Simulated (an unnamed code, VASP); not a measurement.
# Sb2Ru: VASP beside the unnamed code, part 2 of 2

One calculation is typed for both programs; each brings its own data sets. How far apart do they land? The cell is taken from a series of runs on this material, whose earlier steps may have relaxed, scaled, displaced or heated it; both programs get it as it stands.

VASP 6.6.1 and the unnamed code.

So far. Step 2 (VASP: single point, PBEsol, spin-orbit coupling): The run ends at a pressure of -0.37 GPa, with forces up to 0.21 eV/Å.

### 3. The unnamed code: single point, PBEsol, spin-orbit coupling

Level of this step: the unnamed code beside VASP: Kohn-Sham DFT, plane waves, PBEsol, spin-orbit coupling (unnamed code).

The unnamed code runs on its PAW fully relativistic soft_1 files.

The same cell, functional, mesh and smearing now go to the unnamed code, which takes its cutoff from its data sets.

The input, input.yaml:

```yaml
crystal:
  lattice:
    - [5.9514, 0.0, 0.0]
    - [0.0, 6.6743, 0.0]
    - [0.0, 0.0, 3.179]
  atoms:
    - { symbol: Sb, position: [0.1812, 0.359, 0.0] }
    - { symbol: Sb, position: [0.8188, 0.641, 0.0] }
    - { symbol: Sb, position: [0.6812, 0.141, 0.5] }
    - { symbol: Sb, position: [0.3188, 0.859, 0.5] }
    - { symbol: Ru, position: [0.0, 0.0, 0.0] }
    - { symbol: Ru, position: [0.5, 0.5, 0.5] }
kpoints:
  mp_grid: { grid: [4, 4, 7] }
  band_path:
    path:
      - [[0.0, 0.0, 0.0], [0.0, 0.0, 0.5], [0.5, 0.0, 0.5], [0.5, 0.0, 0.0], [0.0, 0.0, 0.0], [0.0, 0.5, 0.0], [0.0, 0.5, 0.5], [0.5, 0.5, 0.5], [0.5, 0.5, 0.0], [0.0, 0.5, 0.0]]
      - [[0.5, 0.0, 0.0], [0.5, 0.5, 0.0]]
      - [[0.0, 0.5, 0.5], [0.0, 0.0, 0.5]]
      - [[0.5, 0.0, 0.5], [0.5, 0.5, 0.5]]
    npoints: 5
scf:
  occupations: { method: gaussian, width: 0.02 }
  n_extra_bands: 20
hamiltonian:
  xc: pbesol
  pseudopotentials: { kind: paw_fr, paw: { folder: soft_1 }, xc_functional: pbe }
magnetization:
  noncollinear: true
  spin_orbit: true
output:
  optics:
    e_range: [0, 10]
    de: 0.025
    sigma: 0.1
    nscf_kmesh: { grid: [6, 4, 8] }
    kdotp_interpolation: "on"
    bands: { spectra_wanted_up_to: 10 }
  write_bands: true
```

The run is started by

```bash
$ dft run input.yaml --threads 8 --pin off --max-ram 20480MiB --backend cpu --events-out ev --progress --plain --runs-dir out
```

Numbers of over 12 decimals in the logs are rounded to 6 here.

The log of the run:

```text
scf.n_extra_bands = 20 over 92 filled bands (N_el = 92.0): the run solves 112 bands
Engine: dft, aarch64-unknown-linux-gnu
Pseudopotentials: kind: paw_fr
Pseudopotential: Sb, paw, valence charge 15, recommended cutoff 420 eV (normal), soft_1/Sb.paw
Pseudopotential: Ru, paw, valence charge 16, recommended cutoff 420 eV (normal), soft_1/Ru.paw
Functional definition: PBEsol
  exchange = pbesol_x
  correlation = pbesol_c
non-collinear run that drives no moment, with spin-orbit: no starting moment large enough to seed its density (crystal.atoms[].spin), no starting occupations that ask for one, no magnetisation constraint and no magnetic field, so the semilocal B_xc is pinned to zero
Crystal: 6 atoms, lattice volume = 126.274 Å³
Basis set: ecut = 420 eV, 2471 PW (Γ)
Bands: 112, of which v1, the nominal top of the filled ones, is band 92 counted from 1 (91 counted from 0)
Symmetry: 8 space group operations + 8 with time reversal
Magnetic group: BNS 58.394 (UNI 492), of the structure as read, at distance tolerance 5.0e-5 Å
k-points: 36 of 112
Projection manifold: j_resolved (fully-relativistic pseudo-atomic orbitals)
Non-local potential: Sb, projectors of the file, resolved by j, l = 0: 2, l = 1: 4, l = 2: 4, l = 3: 2
Non-local potential: Ru, projectors of the file, resolved by j, l = 0: 3, l = 1: 4, l = 2: 4, l = 3: 2
PAW form: soft (Blöchl's): semilocal exchange-correlation on the pseudo side does not see the compensation charge
PAW frozen core: Sb, regenerated for the run's functional, and the local potential with it (the file was generated under x = pbe(κ = 0.804, μ = 0.219515), c = pbe(β = 0.066725))
PAW frozen core: Ru, regenerated for the run's functional, and the local potential with it (the file was generated under x = pbe(κ = 0.804, μ = 0.219515), c = pbe(β = 0.066725))
PAW one-centre angular grid: Sb, 590 points (default); XC on 64 Gauss nodes
PAW one-centre angular grid: Ru, 590 points (default); XC on 64 Gauss nodes
Initial density: superposition of atomic densities (chi_scale 0.1, normalization cell, long waves kept (reshape's long-wave potential 0.00 eV rms))
Initial wavefunctions: pseudopotential atomic-orbital guess
Functional: x = pbesol(κ = 0.804, μ = 0.123457), c = pbesol(β = 0.046)
SCF iter   1: F=—  HF=-37281.129888 eV  |F-HF|=—  |Δ(HF+E_count)|=         —  Δρ=6.97e-2  dr2=6.15e0  dr2_m=0.00e0 (ungated)  ethr=3.10e-3  |M|=0.00e0 ∫|m|=0.00e0 μB  |m|>n=0.0e0 m-floor=0.0e0 τ_xc=0.0e0  β_m=0.30  ⟨swp⟩=6.4  Hψ=8996  notcnv=0  defer=178
preconditioner: auto → Resta (q_TF=auto, 2.588 Å⁻¹)  ε∞=7.4  [insulator: Δε(μ)=0.592 eV  Ē_g=7.829 eV  σ=0.020 eV  W_gap=1.00  n_scr=38 (ndim 8)  ℏωp=19.8 eV  f_vac=0.000  D(μ)=0.00/eV (n_scr^D=0)  ε∞_Penn≈7.4]
spin=Noncollinear: Resta preconditioning applied to the charge; magnetization (m_x, m_y, m_z) channels mix plain (no charge-response kernel on spin).
SCF iter   2: F=—  HF=-37280.131833 eV  |F-HF|=—  |Δ(HF+E_count)|=   9.98e-1  Δρ=3.36e-2  dr2=1.10e0  dr2_m=0.00e0 (ungated)  ethr=3.10e-3  |M|=0.00e0 ∫|m|=0.00e0 μB  |m|>n=0.0e0 m-floor=0.0e0 τ_xc=0.0e0  β_m=0.38  ⟨swp⟩=2.0  Hψ=2783  notcnv=0  defer=520
SCF iter   3: F=—  HF=-37279.907798 eV  |F-HF|=—  |Δ(HF+E_count)|=   2.24e-1  Δρ=1.91e-2  dr2=4.36e-1  dr2_m=0.00e0 (ungated)  ethr=1.20e-3  |M|=0.00e0 ∫|m|=0.00e0 μB  |m|>n=0.0e0 m-floor=0.0e0 τ_xc=0.0e0  β_m=0.69  ⟨swp⟩=2.0  Hψ=1883  notcnv=0  defer=526
SCF iter   4: F=—  HF=-37279.784035 eV  |F-HF|=—  |Δ(HF+E_count)|=   1.24e-1  Δρ=1.96e-3  dr2=5.25e-3  dr2_m=0.00e0 (ungated)  ethr=4.74e-4  |M|=0.00e0 ∫|m|=0.00e0 μB  |m|>n=0.0e0 m-floor=0.0e0 τ_xc=0.0e0  β_m=0.76  ⟨swp⟩=2.3  Hψ=2512  notcnv=0  defer=526
SCF iter   5: F=—  HF=-37279.784361 eV  |F-HF|=—  |Δ(HF+E_count)|=   3.26e-4  Δρ=7.14e-4  dr2=6.60e-4  dr2_m=0.00e0 (ungated)  ethr=5.70e-6  |M|=0.00e0 ∫|m|=0.00e0 μB  |m|>n=0.0e0 m-floor=0.0e0 τ_xc=0.0e0  β_m=0.88  ⟨swp⟩=2.1  Hψ=2540  notcnv=0  defer=520
SCF iter   6: F=—  HF=-37279.784415 eV  |F-HF|=—  |Δ(HF+E_count)|=   5.39e-5  Δρ=1.34e-4  dr2=3.70e-5  dr2_m=0.00e0 (ungated)  ethr=7.18e-7  |M|=0.00e0 ∫|m|=0.00e0 μB  |m|>n=0.0e0 m-floor=0.0e0 τ_xc=0.0e0  β_m=0.94  ⟨swp⟩=2.0  Hψ=2389  notcnv=0  defer=520
SCF iter   7: F=—  HF=-37279.784414 eV  |F-HF|=—  |Δ(HF+E_count)|=   1.03e-6  Δρ=2.50e-5  dr2=7.33e-7  dr2_m=0.00e0 (ungated)  ethr=4.02e-8  |M|=0.00e0 ∫|m|=0.00e0 μB  |m|>n=0.0e0 m-floor=0.0e0 τ_xc=0.0e0  β_m=0.97  ⟨swp⟩=2.0  Hψ=2250  notcnv=0  defer=520
SCF iter   8: F=—  HF=-37279.784396 eV  |F-HF|=—  |Δ(HF+E_count)|=   1.83e-5  Δρ=6.70e-6  dr2=4.83e-8  dr2_m=0.00e0 (ungated)  ethr=7.97e-10  |M|=0.00e0 ∫|m|=0.00e0 μB  |m|>n=0.0e0 m-floor=0.0e0 τ_xc=0.0e0  β_m=0.98  ⟨swp⟩=3.0  Hψ=3534  notcnv=0  defer=520
SCF iter   9: F=—  HF=-37279.784396 eV  |F-HF|=—  |Δ(HF+E_count)|=   1.38e-9  Δρ=1.82e-6  dr2=4.29e-9  dr2_m=0.00e0 (ungated)  ethr=5.26e-11  |M|=0.00e0 ∫|m|=0.00e0 μB  |m|>n=0.0e0 m-floor=0.0e0 τ_xc=0.0e0  β_m=0.99  ⟨swp⟩=2.0  Hψ=3049  notcnv=0  defer=520
SCF iter  10: F=—  HF=-37279.784396 eV  |F-HF|=—  |Δ(HF+E_count)|=  1.82e-10  Δρ=4.17e-7  dr2=2.80e-10  dr2_m=0.00e0 (ungated)  ethr=4.67e-12  |M|=0.00e0 ∫|m|=0.00e0 μB  |m|>n=0.0e0 m-floor=0.0e0 τ_xc=0.0e0  β_m=1.00  ⟨swp⟩=2.0  Hψ=2383  notcnv=0  defer=520
SCF iter  11: F=—  HF=-37279.784396 eV  |F-HF|=—  |Δ(HF+E_count)|=  7.28e-12  Δρ=1.52e-7  dr2=3.27e-11  dr2_m=0.00e0 (ungated)  ethr=1.00e-12  |M|=0.00e0 ∫|m|=0.00e0 μB  |m|>n=0.0e0 m-floor=0.0e0 τ_xc=0.0e0  β_m=0.99  ⟨swp⟩=2.0  Hψ=2269  notcnv=0  defer=520
SCF iter  12: F=—  HF=-37279.784396 eV  |F-HF|=—  |Δ(HF+E_count)|=  7.28e-12  Δρ=7.18e-8  dr2=1.05e-11  dr2_m=0.00e0 (ungated)  ethr=1.00e-12  |M|=0.00e0 ∫|m|=0.00e0 μB  |m|>n=0.0e0 m-floor=0.0e0 τ_xc=0.0e0  β_m=0.92  ⟨swp⟩=10.5  Hψ=7927  notcnv=0
SCF iter  13: F=-37279.784396 eV  HF=-37279.784396 eV  |F-HF|=7.28e-12  |Δ(HF+E_count)|=  7.28e-12  Δρ=1.62e-8  dr2=4.18e-13  dr2_m=0.00e0 (ungated)  ethr=1.00e-12  |M|=0.00e0 ∫|m|=0.00e0 μB  |m|>n=0.0e0 m-floor=0.0e0 τ_xc=0.0e0  ⟨swp⟩=2.0  Hψ=3816  notcnv=0
SCF 1 converged in 13 iterations: F = -37279.784396 eV  dr2 = 4.18e-13
  greatest PAW one-centre occupation: 1.000 electrons in one spin orbital (limit 2), on the Ru atom at site 5 (counted from 0), in its partial waves of l = 0
NSCF: frozen V_eff on 64 k-points
NSCF: frozen V_eff on 60 k-points
output.optics: what the bands over the 160 summed would add to eps1, eps2 and the energy-loss function is held between a lower and an upper bound (8 Lanczos steps). eps1, eps2 and their loss function (loss_summed_bands) are given on every row as the summed bands alone make them. Along an axis, on a row where the two bounds hold the loss function to about 1 % of the greater of itself and 0.5 % of |1/eps|, its cell (loss_completed) is given, with the completed eps1 and eps2 that it is formed of (a cell that is left empty reads nan in the table and null in the record). The two bounds hold it so along every axis on all 401 rows up to 10.000 eV. [rest of the remark cut]
SCF converged after 13 iterations
Magnetization: |M| = 0.0000 μB,  M = (+0.0000, +0.0000, +0.0000) μB
Absolute magnetization: 0.0000 μB (∫|m|)
  site 0: m = (+0.0000, +0.0000, +0.0000) μB, |m| = 0.0000 μB  (R = 1.08 Å)
  site 1: m = (+0.0000, +0.0000, +0.0000) μB, |m| = 0.0000 μB  (R = 1.08 Å)
  site 2: m = (+0.0000, +0.0000, +0.0000) μB, |m| = 0.0000 μB  (R = 1.08 Å)
  site 3: m = (+0.0000, +0.0000, +0.0000) μB, |m| = 0.0000 μB  (R = 1.08 Å)
  site 4: m = (+0.0000, +0.0000, +0.0000) μB, |m| = 0.0000 μB  (R = 1.08 Å)
  site 5: m = (+0.0000, +0.0000, +0.0000) μB, |m| = 0.0000 μB  (R = 1.08 Å)
Free energy (F): -37279.784396 eV
Harris-Foulkes:  -37279.784396 eV  (|F-HF|=7.28e-12)
Internal energy: -37279.784396 eV  (E = F + TS)
E sigma→0 (E₀):  -37279.784396 eV
Fermi energy:    14.609273 eV
--- Per-component energies (eV) ---
  E_band       = -739.325923
  E_kinetic    = 1583.191440
  E_local      = -9003.794840  (includes V_loc(G=0)·N_el)
  E_nonlocal   = 2408.200800
  E_hartree    = 3545.537182
  E_xc         = -732.566574
  E_vxc        = -794.824253  (∫ρ·V_xc dr)
  E_paw        = -24776.763812  (= ΣΔE_a)
  E_vpaw       = -2023.175299  (= ΣTr[D̂ρ^β])
  E_aug_tail   = 0.001820  (compensation charges beyond the density's cutoff)
  E_ewald      = -10305.440306
  E_core_change = 1.849895  (= ΣΔE_core)
  E_smearing   = -0.000000  (= −TS)
  E_closure    = -0.000000  (closes the sum)
  Σ components = -37279.784396   (vs F -37279.784396, Δ=0.00e0)
--- Band table (eV; the first three rows and the last of 36) ---
  k-point 0: bands = [... 88 lower, 13.9593, 13.9593, 14.0659, 14.0659, 16.3861, 16.3861, 17.0462, 17.0462, ... 16 higher]
  k-point 1: bands = [... 88 lower, 13.7831, 13.7831, 13.9287, 13.9287, 15.4176, 15.4176, 16.4548, 16.4548, ... 16 higher]
  k-point 2: bands = [... 88 lower, 13.5957, 13.5957, 13.7985, 13.7985, 14.6786, 14.6786, 15.4228, 15.4228, ... 16 higher]
  k-point 35: bands = [... 88 lower, 14.5380, 14.5380, 14.5380, 14.5380, 15.2069, 15.2069, 15.2069, 15.2069, ... 16 higher]
```

Elapsed: 12 min, on 8 threads of Arm Neoverse V2, shared host; peak memory 7.4 GiB.

In the SCF lines HF is the Harris–Foulkes energy and dr2 the Hartree energy of the density residual, in eV; the loop may stop once dr2 is under the threshold and the program's other checks hold. Hψ counts applications of the Hamiltonian.

### 4. Side by side

Known differences besides the potentials themselves: spin-orbit coupling enters by fully relativistic files in the unnamed code and inside the spheres in VASP; the data sets hold 92 valence electrons in the unnamed code (on its PAW fully relativistic soft_1 files) and 48 in VASP; the cutoff is 420 eV in the unnamed code and 400 eV in VASP; the unnamed code makes its cores anew for this functional, VASP keeps those of its PBE data sets. Total energies have different zeros and are not compared.

Both answers:

```tsv
quantity	unnamed code	VASP	difference
gap on the k mesh (eV)	0.141	0.123	+0.017
```

A gap on the mesh is an upper bound, since the band edges may lie between its points.

### 5. Summary of results

- difference in gap on the k mesh (single point, PBEsol, spin-orbit coupling): 0.017 eV

The difference in gap on the k mesh is 0.017 eV (single point, PBEsol, spin-orbit coupling), within the 0.08 eV picked in this series as the mark of a large difference. The data sets hold unlike numbers of valence electrons (92 in the unnamed code and 48 in VASP), so part of the differences may come from the potentials. How closely two codes agree says nothing of how well the functional describes the real material.

[Lines on the potential files, build, host, timing and source positions are cut from VASP's logs without a mark.]

[Logs are printed without paths, hosts, clocks, repeated set-up lines and the standing remarks that a program may print on its own settings, such as how far it seeks lower states.]

[Hosts, paths, dates, database ids (printed as entryN), source tags and the programs' standing remarks are cut or masked in the printed files.]

[VASP runs that did not converge can be left out without a line of their own.]
